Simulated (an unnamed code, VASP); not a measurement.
# Cross-check of ZrSe3 between VASP and the unnamed code

One calculation is typed for both programs; each brings its own data sets. How far apart do they land? The cell is taken from a series of runs on this material, whose earlier steps may have relaxed, scaled, displaced or heated it; both programs get it as it stands.

Program: the unnamed code. Level of theory: plane waves, with VASP 6.6.1 beside it; HF with an exact-exchange share of 1. Results are calculated unless marked as measured.

## Step 1: The structure

The structure is monoclinic, space group P2_1/m (No. 11). The conventional cell has a = 5.411 Å, b = 3.749 Å, c = 9.444 Å, α = 90.00°, β = 97.48°, γ = 90.00°. Nearest to Zr lie 8 Se at 2.72 to 2.87 Å. Se has 4 Zr at 2.72 to 2.87 Å nearest. Nearest to Se lie 1 Se at 2.34 Å and 2 Zr at 2.73 Å. Nearest to Se lie 1 Se at 2.34 Å and 2 Zr at 2.74 Å. Farther neighbours and most contacts between anions are not listed.

Structure file:

```xyz
8
Lattice="5.4109 0.0000 0.0000 0.0000 3.7488 0.0000 -1.2294 0.0000 9.3636" Properties=species:S:1:pos:R:3 pbc="T T T"
Zr    0.7356    0.9372    6.1425
Zr    3.4459    2.8116    3.2211
Se    3.4420    0.9372    5.1875
Se    0.7395    2.8116    4.1762
Se    2.2535    0.9372    1.6293
Se    1.9280    2.8116    7.7344
Se    4.5971    0.9372    1.5825
Se   -0.4156    2.8116    7.7812
```

## Step 2: VASP: single point, HF with an exact-exchange share of 1

With cell and atoms fixed, the geometry can't cause a difference; cores, projectors, grids and the points listed under the comparison can.

Lines of VASP's logs that name or quote its potential files are left out.

The run reads the wave functions of an earlier VASP run, which isn't shown here.

Contents of INCAR:

```
SYSTEM = ZrSe3
PREC = Accurate
ENCUT = 400
EDIFF = 1E-06
NELM = 100
ISMEAR = 0
SIGMA = 0.01
LREAL = .FALSE.
ALGO = Normal
LHFCALC = .TRUE.
AEXX = 1
GGA = PE
ALDAC = 0
AGGAC = 0
LASPH = .TRUE.
NBANDS = 38
PRECFOCK = Fast
LORBIT = 11
LWAVE = .FALSE.
LCHARG = .FALSE.
KPAR = 2
NCORE = 8
ISIF = 2
```

Contents of POSCAR:

```
ZrSe3
1.0
    5.4109000000      0.0000000000      0.0000000000
    0.0000000000      3.7488000000      0.0000000000
   -1.2294209091      0.0000000000      9.3636349901
Zr Se
2 6
Direct
    0.2850000000      0.2500000000      0.6560000000
    0.7150000000      0.7500000000      0.3440000000
    0.7620000000      0.2500000000      0.5540000000
    0.2380000000      0.7500000000      0.4460000000
    0.4560000000      0.2500000000      0.1740000000
    0.5440000000      0.7500000000      0.8260000000
    0.8880000000      0.2500000000      0.1690000000
    0.1120000000      0.7500000000      0.8310000000
```

Contents of KPOINTS:

```
Automatic mesh
0
Gamma
2 4 2
0 0 0
```

Potentials, in the order of the species: Zr_sv and Se (PBE family, release 64).

Command:

```
> mpirun -np 16 vasp_std
```

Numbers of over 12 decimals in the logs are rounded to 6 here.

The program printed:

```text
[banner, memory and clock lines left out]
running   16 mpi-ranks, on    1 nodes
 distrk:  each k-point on    8 cores,    2 groups
 distr:  one band on    8 cores,    1 groups

 POSCAR found type information on POSCAR ZrSe
 POSCAR found :  2 types and       8 ions
 LDA part: xc-table for (Slater+PW92), standard interpolation
 found WAVECAR, reading the header
 POSCAR, INCAR and KPOINTS ok, starting setup
 FFT: planning ... GRIDC
 FFT: planning ... GRID_SOFT
 FFT: planning ... GRID
 reading WAVECAR
 the WAVECAR file was read successfully
 initial charge from wavefunction
 entering main loop
       N       E                     dE             d eps       ncg     rms          rms(c)
DAV:   1    -0.960551591816E+02   -0.96055E+02   -0.25344E+01  1042   0.313E+01    0.184E+01
DAV:   2    -0.976338698342E+02   -0.15787E+01   -0.49861E+00   954   0.106E+01    0.170E+01
DAV:   3    -0.973353312561E+02    0.29854E+00   -0.10869E+00   938   0.572E+00    0.113E+01
DAV:   4    -0.970591333157E+02    0.27620E+00   -0.52782E-01  1008   0.429E+00    0.696E+00
DAV:   5    -0.970537463772E+02    0.53869E-02   -0.41624E-01  1030   0.321E+00    0.413E+00
DAV:   6    -0.971179457462E+02   -0.64199E-01   -0.24629E-01  1114   0.192E+00    0.233E+00
DAV:   7    -0.971323455131E+02   -0.14400E-01   -0.76970E-02   940   0.123E+00    0.128E+00
DAV:   8    -0.971157139047E+02    0.16632E-01   -0.24605E-02  1026   0.955E-01    0.615E-01
DAV:   9    -0.971068403897E+02    0.88735E-02   -0.22761E-02  1044   0.884E-01    0.216E-01
DAV:  10    -0.971091363994E+02   -0.22960E-02   -0.19497E-02  1038   0.664E-01    0.163E-01
DAV:  11    -0.971124656287E+02   -0.33292E-02   -0.98727E-03  1102   0.384E-01    0.207E-01
DAV:  12    -0.971127508901E+02   -0.28526E-03   -0.25337E-03  1026   0.227E-01    0.151E-01
DAV:  13    -0.971118641347E+02    0.88676E-03   -0.80866E-04   954   0.188E-01    0.900E-02
DAV:  14    -0.971115380516E+02    0.32608E-03   -0.11090E-03  1038   0.187E-01    0.400E-02
DAV:  15    -0.971117076456E+02   -0.16959E-03   -0.93973E-04  1032   0.138E-01    0.275E-02
DAV:  16    -0.971118571118E+02   -0.14947E-03   -0.43017E-04  1094   0.822E-02    0.318E-02
DAV:  17    -0.971118520011E+02    0.51107E-05   -0.99157E-05  1010   0.485E-02    0.243E-02
DAV:  18    -0.971118084226E+02    0.43578E-04   -0.41925E-05   954   0.425E-02    0.151E-02
DAV:  19    -0.971117983299E+02    0.10093E-04   -0.57757E-05  1050   0.408E-02    0.101E-02
DAV:  20    -0.971118087957E+02   -0.10466E-04   -0.45113E-05   958   0.290E-02    0.108E-02
DAV:  21    -0.971118156659E+02   -0.68703E-05   -0.19251E-05   886   0.181E-02    0.962E-03
DAV:  22    -0.971118150236E+02    0.64232E-06   -0.46068E-06   852   0.111E-02
   1 F= -.97111815E+02 E0= -.97111815E+02  d E =-.431447E-78
```

From OUTCAR (step 2):

```text
ion  position               nearest neighbor table
   1  0.285  0.250  0.656-   4 2.72   4 2.72   6 2.73   6 2.73   8 2.74   8 2.74   3 2.87   3 2.87

  LATTYP: Found a simple monoclinic cell.
 ALAT       =     5.4109000000
 B/A-ratio  =     0.6928237447
 C/A-ratio  =     1.7453658356
 COS(beta)  =    -0.1301801047

 Subroutine GETGRP returns: Found  4 space group operations
 (whereof  2 operations were pure point group operations)

The static configuration has the point symmetry S_2 .
 The point group associated with its full space group is C_2h.

 Found     12 irreducible k-points:

   k-points           NKPTS =     12   k-points in BZ     NKDIM =     16   number of bands    NBANDS=     38

   dimension x,y,z NGX =    36 NGY =   24 NGZ =   64
   dimension x,y,z NGXF=    72 NGYF=   48 NGZF=  128

   ENCUT  =  400.0 eV  29.40 Ry    5.42 a.u.   8.82  6.11 15.40*2*pi/ulx,y,z

   NELECT =      60.0000    total number of electrons

 k-points in reciprocal lattice and weights: Automatic mesh
   0.00000000  0.00000000  0.00000000       0.062
   0.50000000  0.00000000  0.00000000       0.062
   0.00000000  0.25000000  0.00000000       0.125
   0.50000000  0.25000000  0.00000000       0.125
   0.00000000  0.50000000  0.00000000       0.062
   0.50000000  0.50000000  0.00000000       0.062
   0.00000000  0.00000000  0.50000000       0.062
   0.50000000  0.00000000  0.50000000       0.062
   0.00000000  0.25000000  0.50000000       0.125
   0.50000000  0.25000000  0.50000000       0.125
   0.00000000  0.50000000  0.50000000       0.062
   0.50000000  0.50000000  0.50000000       0.062

  exchange ACFDT corr.  =         0.00000000  see jH, gK, PRB 81, 115126

 average (electrostatic) potential at core
       1 -58.2277       2 -58.2277       3 -35.0172       4 -35.0172       5 -35.9822
       6 -35.9822       7 -35.9697       8 -35.9697

 E-fermi :   2.3906

 k-point     1 :       0.0000    0.0000    0.0000
  band No.  band energies     occupation
    ...
     26       1.5355      2.00000
     27       1.6080      2.00000
     28       1.7087      2.00000
     29       2.1946      2.00000
     30       2.2592      2.00000
     31       9.6933      0.00000
     32      10.4695      0.00000
     33      12.1329      0.00000
     34      12.2071      0.00000
     35      12.7739      0.00000
    ...

 k-point     2 :       0.5000    0.0000    0.0000
  band No.  band energies     occupation
    ...
     26       0.0838      2.00000
     27       1.2989      2.00000
     28       1.7726      2.00000
     29       1.7834      2.00000
     30       1.9068      2.00000
     31       9.5069      0.00000
     32       9.9031      0.00000
     33      10.4408      0.00000
     34      10.5017      0.00000
     35      11.4880      0.00000
    ...

 k-point     3 :       0.0000    0.2500    0.0000
  band No.  band energies     occupation
    ...
     26       0.3594      2.00000
     27       0.6481      2.00000
     28       0.8781      2.00000
     29       1.0785      2.00000
     30       1.1019      2.00000
     31      11.3155      0.00000
     32      11.6939      0.00000
     33      12.2831      0.00000
     34      12.2947      0.00000
     35      12.5642      0.00000
    ...

  Total        7.8168869      9.4141309      7.7655748      0.0000000      0.0000000      0.0457959
  in kB       65.9383622     79.4117121     65.5055251      0.0000000      0.0000000      0.3863057
  external PRESSURE =      70.2851998 kB  Pullay stress =       0.0000000 kB

  energy-cutoff  :      400.00
  volume of cell :      189.94
      direct lattice vectors                 reciprocal lattice vectors
     5.410900000  0.000000000  0.000000000     0.184812138  0.000000000  0.024265353
     0.000000000  3.748800000  0.000000000     0.000000000  0.266752027  0.000000000
    -1.229420909  0.000000000  9.363634990     0.000000000  0.000000000  0.106796132

 POSITION                                       TOTAL-FORCE (eV/Angst)
 -----------------------------------------------------------------------------------
      0.73561      0.93720      6.14254        -0.004716     -0.000000      0.283928
      3.44587      2.81160      3.22109         0.004716      0.000000     -0.283928
      3.44201      0.93720      5.18745         0.051568     -0.000000     -0.001744
      0.73947      2.81160      4.17618        -0.051568      0.000000      0.001744
      2.25345      0.93720      1.62927         1.485008     -0.000000     -0.163458
      1.92803      2.81160      7.73436        -1.485008      0.000000      0.163458
      4.59711      0.93720      1.58245        -1.471365     -0.000000     -0.159417
     -0.41563      2.81160      7.78118         1.471365      0.000000      0.159417
 -----------------------------------------------------------------------------------
    total drift:                               -0.000000     -0.000003      0.000000

  FREE ENERGIE OF THE ION-ELECTRON SYSTEM (eV)
  ---------------------------------------------------
  free  energy   TOTEN  =       -97.1118150236 eV

  energy  without entropy=      -97.1118150236  energy(sigma->0) =      -97.11181502

 total charge
# of ion       s       p       d       tot
------------------------------------------
    1        2.138   6.015   1.144   9.296
    2        2.138   6.015   1.144   9.296
    3        1.492   2.686   0.029   4.207
    4        1.492   2.686   0.029   4.207
    5        1.539   2.484   0.054   4.077
    6        1.539   2.484   0.054   4.077
    7        1.540   2.474   0.054   4.068
    8        1.540   2.474   0.054   4.068
--------------------------------------------------
tot         13.416  27.316   2.563  43.295

[... 3 further parts left out ...]
```

The k-mesh is coarse for unscreened exact exchange, which converges slowly with it.

(Part 1 of 2 ends here.)

[Lines on the potential files, build, host, timing and source positions are cut from VASP's logs without a mark.]

[Logs are printed without paths, hosts, clocks, repeated set-up lines and the standing remarks that a program may print on its own settings, such as how far it seeks lower states.]

[Hosts, paths, dates, database ids (printed as entryN), source tags and the programs' standing remarks are cut or masked in the printed files.]

[VASP runs that did not converge can be left out without a line of their own.]
